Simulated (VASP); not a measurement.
# LaReN3 (Pm-3m) in VASP: a series of runs, part 2 of 2

VASP 6.6.1.

## 4. Relaxation of cell and atoms, PBEsol

This run uses another cell than the first one, of 12.50 Å³/atom.

Contents of INCAR:

```
PREC = Accurate
ENCUT = 600
EDIFF = 1E-7
ISMEAR = 0
SIGMA = 0.1
LREAL = False
LASPH = True
NELM = 60
ALGO = Normal
ISIF = 3
LWAVE = False
LCHARG = False
GGA = PS
IBRION = 2
NSW = 100
EDIFFG = -0.05
```

Contents of KPOINTS:

```
regular mesh
0
Gamma
  6 6 6
```

Contents of POSCAR:

```
LaReN3
1.0
    3.9680325300      0.0000000000      0.0000000000
    0.0000000000      3.9680325300      0.0000000000
    0.0000000000      0.0000000000      3.9680325300
La N Re
1 3 1
Direct
    0.0000000000      0.0000000000      0.0000000000
    0.0000000000      0.5000000000      0.5000000000
    0.5000000000      0.0000000000      0.5000000000
    0.5000000000      0.5000000000      0.0000000000
    0.5000000000      0.5000000000      0.5000000000
```

Potentials or basis: VASP PAW PBE potentials, release 64 (La, N, Re).

The run is started by

```
cat potpaw_PBE.64/La/POTCAR potpaw_PBE.64/N/POTCAR potpaw_PBE.64/Re/POTCAR > POTCAR
mpirun -np 1 vasp_std > vasp.out
```

OUTCAR:

```text
PREC = Accurate
   ENCUT = 600
   EDIFF = 1E-7
   ISMEAR = 0
   LREAL = False
   LASPH = True
   NELM = 60
   ISIF = 3
   GGA = PS
   IBRION = 2
   NSW = 100
   EDIFFG = -0.05

 ion  position               nearest neighbor table
   1  0.000  0.000  0.000-   5 3.44   5 3.44   5 3.44   5 3.44   5 3.44   5 3.44   5 3.44   5 3.44

   2  0.000  0.500  0.500-   5 1.98   5 1.98
   3  0.500  0.000  0.500-   5 1.98   5 1.98
   4  0.500  0.500  0.000-   5 1.98   5 1.98
   5  0.500  0.500  0.500-   2 1.98   3 1.98   4 1.98   4 1.98   3 1.98   2 1.98   1 3.44   1 3.44
                             1 3.44   1 3.44   1 3.44   1 3.44   1 3.44   1 3.44

  LATTYP: Found a simple cubic cell.
 ALAT       =     3.9680325300

  Lattice vectors:

 A1 = (   3.9680325300,   0.0000000000,   0.0000000000)
 A2 = (   0.0000000000,   3.9680325300,   0.0000000000)
 A3 = (   0.0000000000,   0.0000000000,   3.9680325300)

Analysis of symmetry for initial positions (statically):
=====================================================================
 Subroutine PRICEL returns:
 Original cell was already a primitive cell.

 Routine SETGRP: Setting up the symmetry group for a
[... 158 lines left out ...]
 NGX is ok and might be reduce to    32
   NGX = 15   NGY = 15   NGZ = 15

--------------------------------------- Ionic step        1  -------------------------------------------

 number of electron      33.0000005 magnetization

 Free energy of the ion-electron system (eV)
  ---------------------------------------------------
  ext. energy  EPLUGINS =         0.00000000
  ---------------------------------------------------
  free energy    TOTEN  =       -48.71205650 eV

  energy without entropy =      -48.70044794  energy(sigma->0) =      -48.70625222

------------------------ aborting loop because EDIFF is reached ----------------------------------------

  FORCE on cell =-STRESS in cart. coord.  units (eV):
  Direction    XX          YY          ZZ          XY          YZ          ZX
  --------------------------------------------------------------------------------------
  -------------------------------------------------------------------------------------
  Total       -2.6461057     -2.6461057     -2.6461057      0.0000000     -0.0000000      0.0000000
  in kB      -67.8566018    -67.8566018    -67.8566018      0.0000000     -0.0000000      0.0000000
  external PRESSURE =     -67.8566018 kB  Pullay stress =       0.0000000 kB
[... 65 lines left out ...]
--------------------------------------- Ionic step        3  -------------------------------------------

 number of electron      33.0000003 magnetization

 Free energy of the ion-electron system (eV)
  ---------------------------------------------------
  ext. energy  EPLUGINS =         0.00000000
  ---------------------------------------------------
  free energy    TOTEN  =       -48.74691717 eV

  energy without entropy =      -48.73554741  energy(sigma->0) =      -48.74123229

 E-fermi :   8.9201     XC(G=0): -12.3210

 val. band max:        8.8975300246   @ k =   0.1667   0.0000   0.0000
 cond. band min:       8.9341295930   @ k =   0.1667   0.1667   0.1667
 fundamental gap:      0.0365995684
 Fermi energy:         8.9201422603

 k-point     1 :       0.0000    0.0000    0.0000
  band No.  band energies     occupation
      1     -23.0108      2.00000
      2      -7.1632      2.00000
      3      -6.6821      2.00000
      4      -6.6821      2.00000
      5      -6.6821      2.00000
      6      -5.6450      2.00000
[... 481 lines left out ...]
  FREE ENERGIE OF THE ION-ELECTRON SYSTEM (eV)
  ---------------------------------------------------
  free  energy   TOTEN  =       -48.7469171691 eV

  energy  without entropy=      -48.7355474146  energy(sigma->0) =      -48.74123229

 reached required accuracy - stopping structural energy minimisation
```

OSZICAR:

```text
N       E                     dE             d eps       ncg     rms          rms(c)
DAV:   1     0.304943662410E+03    0.30494E+03   -0.14964E+04  1112   0.271E+03
DAV:   2     0.388175629227E+02   -0.26613E+03   -0.25145E+03  1384   0.496E+02
DAV:   3    -0.375931094816E+02   -0.76411E+02   -0.72818E+02  1508   0.228E+02
[... 40 lines left out ...]
DAV:   8    -0.487469121331E+02   -0.13838E-04   -0.84480E-05  1548   0.811E-02    0.108E-02
DAV:   9    -0.487469149558E+02   -0.28227E-05   -0.33538E-05  1144   0.428E-02    0.588E-03
DAV:  10    -0.487469167829E+02   -0.18271E-05   -0.64660E-06  1448   0.289E-02    0.419E-03
DAV:  11    -0.487469171000E+02   -0.31704E-06   -0.26267E-06  1244   0.148E-02    0.177E-03
DAV:  12    -0.487469171691E+02   -0.69177E-07   -0.67601E-07  1164   0.769E-03
   3 F= -.48746917E+02 E0= -.48741232E+02  d E =-.348607E-01
```

CONTCAR:

```text
LaReN3
   1.00000000000000
     3.9342928737204579   -0.0000000000000000    0.0000000000000000
     0.0000000000000000    3.9342928737204579    0.0000000000000000
    -0.0000000000000000   -0.0000000000000000    3.9342928737204579
  La              N               Re
     1     3     1
Direct
     0.0000000000000000    0.0000000000000000    0.0000000000000000
     0.0000000000000000    0.5000000000000000    0.5000000000000000
     0.5000000000000000    0.0000000000000000    0.5000000000000000
     0.5000000000000000    0.5000000000000000    0.0000000000000000
     0.5000000000000000    0.5000000000000000    0.5000000000000000

  0.00000000E+00  0.00000000E+00  0.00000000E+00
  0.00000000E+00  0.00000000E+00  0.00000000E+00
  0.00000000E+00  0.00000000E+00  0.00000000E+00
  0.00000000E+00  0.00000000E+00  0.00000000E+00
  0.00000000E+00  0.00000000E+00  0.00000000E+00
```

It took 3.6 min on 1 thread of Intel Xeon 8259CL, shared host; peak memory 0.22 GiB.

What came out:

```
Free energy                           : -48.7469 eV
Relaxed volume                        : 12.18 Å³/atom
Relaxed cell                          : a = 3.934 Å, b = 3.934 Å, c = 3.934 Å, α = 90.00°, β = 90.00°, γ = 90.00°
Space group after relaxing (to 0.1 Å) : Pm-3m (No. 221)
Energy gained by relaxing             : 7.0 meV/atom
Ionic steps                           : 3
Pressure after relaxing               : -0.1 GPa
Band gap on the k mesh                : zero (an odd number of electrons rules out a gap without spin polarisation)
```

Step by step:
```csv
step,energy change (eV),largest force (eV/Å),pressure (GPa),volume (Å³)
1,0.0000,0.0000,-6.79,62.48
2,0.1107,0.0000,16.00,57.81
3,-0.0349,0.0000,-0.12,60.90
```

Final structure:
```
CELL_PARAMETERS angstrom
3.93429 0.00000 0.00000
0.00000 3.93429 0.00000
0.00000 0.00000 3.93429
ATOMIC_POSITIONS crystal
La 0.00000 0.00000 0.00000
N 0.00000 0.50000 0.50000
N 0.50000 0.00000 0.50000
N 0.50000 0.50000 0.00000
Re 0.50000 0.50000 0.50000
```

Levels at points of the mesh, in eV from the Fermi level:
```tsv
k point	band 14	band 15	band 16	band 17	band 18	band 19
(0.00, 0.00, 0.00)	-2.09	-2.09	-2.09	-0.42	-0.42	-0.42
(0.50, 0.00, 0.00)	-3.09	-2.19	-1.12	-1.12	2.00	2.00
(0.50, 0.50, 0.00)	-2.02	-2.02	-0.34	1.82	2.05	2.05
(0.50, 0.50, 0.50)	-0.29	-0.29	-0.29	2.64	2.64	2.64
```

Caveat: the PAW data sets were made with another functional, which shifts forces and pressure a little; spin-orbit coupling is left out, which moves the levels of the heavy elements.

## 5. Single point, PBEsol

Contents of INCAR:

```
SYSTEM = LaReN3
PREC = Accurate
ENCUT = 520
EDIFF = 1E-6
ISMEAR = 0
SIGMA = 0.05
LREAL = Auto
LASPH = .TRUE.
NELM = 80
ALGO = Normal
ISIF = 2
LWAVE = .FALSE.
LCHARG = .FALSE.
GGA = PS
NBANDS = 82
```

Contents of KPOINTS:

```
Automatic mesh
0
Gamma
  4 4 4
  0.5 0.5 0.5
```

Contents of POSCAR:

```
LaReN3
1.0
   -3.9221155980      3.9221155980      3.9221155980
    3.9221155980     -3.9221155980      3.9221155980
    3.9221155980      3.9221155980     -3.9221155980
La N Re
4 12 4
Direct
    0.0000000000      0.0000000000      0.0000000000
    0.5000000000      0.5000000000      0.0000000000
    0.5000000000      0.0000000000      0.5000000000
    0.0000000000      0.5000000000      0.5000000000
    0.5000000000      0.2500000000      0.2500000000
    0.0000000000      0.7500000000      0.2500000000
    0.0000000000      0.2500000000      0.7500000000
    0.5000000000      0.7500000000      0.7500000000
    0.7500000000      0.5000000000      0.7500000000
    0.2500000000      0.0000000000      0.7500000000
    0.2500000000      0.5000000000      0.2500000000
    0.7500000000      0.0000000000      0.2500000000
    0.2500000000      0.2500000000      0.5000000000
    0.7500000000      0.7500000000      0.5000000000
    0.7500000000      0.2500000000      0.0000000000
    0.2500000000      0.7500000000      0.0000000000
    0.5000000000      0.5000000000      0.5000000000
    0.0000000000      0.0000000000      0.5000000000
    0.0000000000      0.5000000000      0.0000000000
    0.5000000000      0.0000000000      0.0000000000
```

Potentials or basis: VASP PAW PBE potentials, release 64 (La, N, Re).

The run is started by

```
cat potpaw_PBE.64/La/POTCAR potpaw_PBE.64/N/POTCAR potpaw_PBE.64/Re/POTCAR > POTCAR
mpirun -np 1 vasp_std > vasp.out
```

OUTCAR:

```text
SYSTEM = LaReN3
   PREC = Accurate
   ENCUT = 520
   EDIFF = 1E-6
   ISMEAR = 0
   LREAL = Auto
   LASPH = .TRUE.
   NELM = 80
   ISIF = 2
   GGA = PS

 ion  position               nearest neighbor table
   1  0.000  0.000  0.000-  17 3.40  18 3.40  19 3.40  20 3.40  18 3.40  19 3.40  20 3.40  17 3.40

   2  0.500  0.500  0.000-  17 3.40  18 3.40  19 3.40  20 3.40  17 3.40  20 3.40  19 3.40  18 3.40

   3  0.500  0.000  0.500-  17 3.40  18 3.40  19 3.40  20 3.40  20 3.40  17 3.40  18 3.40  19 3.40
[... 9 lines left out ...]
  11  0.250  0.500  0.250-  17 1.96  19 1.96
  12  0.750  0.000  0.250-  18 1.96  20 1.96
  13  0.250  0.250  0.500-  17 1.96  18 1.96
[... 703 lines left out ...]
  Total        3.8234642      3.8234642      3.8234642      0.0000000      0.0000000     -0.0000000
  in kB       25.3832048     25.3832048     25.3832048      0.0000000      0.0000000     -0.0000000
  external PRESSURE =      25.3832048 kB  Pullay stress =       0.0000000 kB

 VOLUME and BASIS-vectors are now :
 -----------------------------------------------------------------------------
  energy-cutoff  :      520.00
  volume of cell :      241.34
      direct lattice vectors                 reciprocal lattice vectors
    -3.922115598  3.922115598  3.922115598     0.000000000  0.127482219  0.127482219
     3.922115598 -3.922115598  3.922115598     0.127482219  0.000000000  0.127482219
     3.922115598  3.922115598 -3.922115598     0.127482219  0.127482219  0.000000000

 POSITION                                       TOTAL-FORCE (eV/Angst)
 -----------------------------------------------------------------------------------
      0.00000      0.00000      0.00000        -0.000000      0.000000     -0.000000
      0.00000      0.00000      3.92212        -0.000000     -0.000000      0.000000
      0.00000      3.92212      0.00000         0.000000     -0.000000     -0.000000
      3.92212      0.00000      0.00000        -0.000000     -0.000000     -0.000000
      0.00000      1.96106      1.96106        -0.000000     -0.000000     -0.000000
      3.92212     -1.96106      1.96106        -0.000000      0.000000     -0.000000
[... 12 lines left out ...]
      1.96106     -1.96106      1.96106        -0.000000     -0.000000      0.000000
     -1.96106      1.96106      1.96106         0.000000      0.000000     -0.000000
 -----------------------------------------------------------------------------------
    total drift:                                0.000000      0.000000     -0.000000

  FREE ENERGIE OF THE ION-ELECTRON SYSTEM (eV)
  ---------------------------------------------------
  free  energy   TOTEN  =      -195.1059360455 eV

  energy  without entropy=     -195.0901651174  energy(sigma->0) =     -195.09805058
```

OSZICAR:

```text
N       E                     dE             d eps       ncg     rms          rms(c)
DAV:   1     0.247719432482E+04    0.24772E+04   -0.40093E+04  1208   0.250E+03
DAV:   2     0.759558875841E+03   -0.17176E+04   -0.16321E+04  1712   0.117E+03
DAV:   3     0.143299258732E+03   -0.61626E+03   -0.55286E+03  1954   0.559E+02
[... 20 lines left out ...]
DAV:  24    -0.195105928113E+03   -0.11599E-04   -0.93221E-05  1912   0.574E-02    0.474E-03
DAV:  25    -0.195105931084E+03   -0.29708E-05   -0.36658E-05  1744   0.387E-02    0.466E-03
DAV:  26    -0.195105934519E+03   -0.34345E-05   -0.25298E-05  1584   0.248E-02    0.557E-03
DAV:  27    -0.195105935939E+03   -0.14207E-05   -0.11090E-05  1352   0.228E-02    0.206E-03
DAV:  28    -0.195105936045E+03   -0.10612E-06   -0.35484E-06  1056   0.145E-02
   1 F= -.19510594E+03 E0= -.19509805E+03  d E =-.157709E-01
```

Run time: 34 min. Hardware: 1 thread of Intel Xeon 8259CL, shared host; peak memory 0.46 GiB.

Results:

```yaml
Free_energy: -195.1059 eV
Pressure: 2.5 GPa
Band_gap_on_the_k_mesh: zero (bands 66 and 67 overlap by 0.87 eV)
```

Levels at points of the mesh, in eV from the Fermi level:
```
           k point  band 63  band 64  band 65  band 66  band 67  band 68  band 69  band 70  band 71  band 72
(0.12, 0.12, 0.12)    -1.16    -1.16    -0.88    -0.84    -0.84     1.02     1.02     1.02     1.24     1.24
```

Caveat: the PAW data sets were made with another functional, which shifts forces and pressure a little; spin-orbit coupling is left out, which moves the levels of the heavy elements.

## 6. Relaxation of cell and atoms, PBEsol

Contents of INCAR:

```
SYSTEM = LaReN3
ALGO = Normal
EDIFF = 1E-6
EDIFFG = -0.005
ENCUT = 600
GGA = PS
IBRION = 2
ISIF = 3
ISMEAR = 0
LASPH = .True.
LCHARG = .False.
LREAL = .False.
LWAVE = .False.
NELM = 80
NSW = 100
PREC = Accurate
SIGMA = 0.05
```

Contents of KPOINTS:

```
k-points
0
Gamma
  8 8 8
  0 0 0
```

Contents of POSCAR:

```
LaReN3
1.0
    3.9240523741      0.0000000000      0.0000000000
    0.0000000000      3.9240523741      0.0000000000
    0.0000000000      0.0000000000      3.9240523741
La N Re
1 3 1
Direct
    0.0000000000      0.0000000000      0.0000000000
    0.0000000000      0.5000000000      0.5000000000
    0.5000000000      0.0000000000      0.5000000000
    0.5000000000      0.5000000000      0.0000000000
    0.5000000000      0.5000000000      0.5000000000
```

Potentials or basis: VASP PAW PBE potentials, release 64 (La, N, Re).

The run is started by

```
cat potpaw_PBE.64/La/POTCAR potpaw_PBE.64/N/POTCAR potpaw_PBE.64/Re/POTCAR > POTCAR
mpirun -np 1 vasp_std > vasp.out
```

It took 2.9 min on 1 thread of Intel Xeon 8259CL, shared host; peak memory 0.24 GiB.

It converged, with:

| Property | Result |
| --- | --- |
| Free energy | -48.7851 eV |
| Relaxed volume | 12.17 Å³/atom |
| Relaxed cell | a = 3.934 Å, b = 3.934 Å, c = 3.934 Å, α = 90.00°, β = 90.00°, γ = 90.00° |
| Space group after relaxing (to 0.1 Å) | Pm-3m (No. 221) |
| Energy gained by relaxing | 0.6 meV/atom |
| Ionic steps | 3 |
| Pressure after relaxing | 0.0 GPa |
| Band gap on the k mesh | zero (an odd number of electrons rules out a gap without spin polarisation) |

The path:
```tsv
step	energy change (eV)	largest force (eV/Å)	pressure (GPa)	volume (Å³)
1	0.0000	0.0000	2.08	60.42
2	0.0091	0.0000	-4.05	61.80
3	-0.0029	0.0000	-0.01	60.87
```

Final structure:
```
La N Re
1.0
     3.93376    0.00000    0.00000
     0.00000    3.93376    0.00000
     0.00000    0.00000    3.93376
La N Re
1 3 1
Direct
  0.00000 0.00000 0.00000
  0.00000 0.50000 0.50000
  0.50000 0.00000 0.50000
  0.50000 0.50000 0.00000
  0.50000 0.50000 0.50000
```

Levels at points of the mesh, in eV from the Fermi level:
```
           k point  band 13  band 14  band 15  band 16  band 17  band 18  band 19  band 20
(0.00, 0.00, 0.00)    -2.82    -2.53    -2.53    -2.53    -0.86    -0.86    -0.86     0.94
(0.50, 0.00, 0.00)    -4.08    -3.53    -2.63    -1.56    -1.56     1.56     1.56     2.29
(0.50, 0.50, 0.00)    -2.95    -2.46    -2.46    -0.78     1.38     1.61     1.61     2.46
(0.50, 0.50, 0.50)    -6.13    -0.73    -0.73    -0.73     2.21     2.21     2.21     2.86
```

Caveat: the PAW data sets were made with another functional, which shifts forces and pressure a little; spin-orbit coupling is left out, which moves the levels of the heavy elements.

## 7. The runs side by side

| task | cell | k mesh | cutoff (eV) | smearing | gap on the mesh (eV) | pressure (GPa) | relaxed volume (Å³/atom) |
| --- | --- | --- | --- | --- | --- | --- | --- |
| single point | a = 3.924 Å, 5 atoms, atomic positions A | 6 × 6 × 6 | 520 | gaussian 0.1 eV | none | 2.2 | - |
| single point | a = 3.922 Å, 5 atoms, atomic positions A | 8 × 8 × 8 | 520 | gaussian 0.05 eV | none | 2.6 | - |
| relaxation of cell and atoms | relaxed from a = 3.968 Å, 5 atoms, atomic positions A | 6 × 6 × 6 | 600 | gaussian 0.1 eV | none | -0.1 | 12.18 |
| single point | a = 6.793 Å, angles 109.5°, 20 atoms, atomic positions B | 4 × 4 × 4, shifted | 520 | gaussian 0.05 eV | none | 2.5 | - |
| relaxation of cell and atoms | relaxed from a = 3.924 Å, 5 atoms, atomic positions A | 8 × 8 × 8 | 600 | gaussian 0.05 eV | none | 0.0 | 12.17 |

Alike in all rows: level PBEsol; potentials or basis VASP PAW PBE potentials, release 64 (La, N, Re); no spin polarisation.

Caveats: the PAW data sets were made with another functional, which shifts forces and pressure a little; spin-orbit coupling is left out, which moves the levels of the heavy elements.

Total energies depend on the potentials used, so only differences within one code and one set of settings carry meaning.

The gap in the log of VASP goes by the Fermi energy; the results here count the filled bands.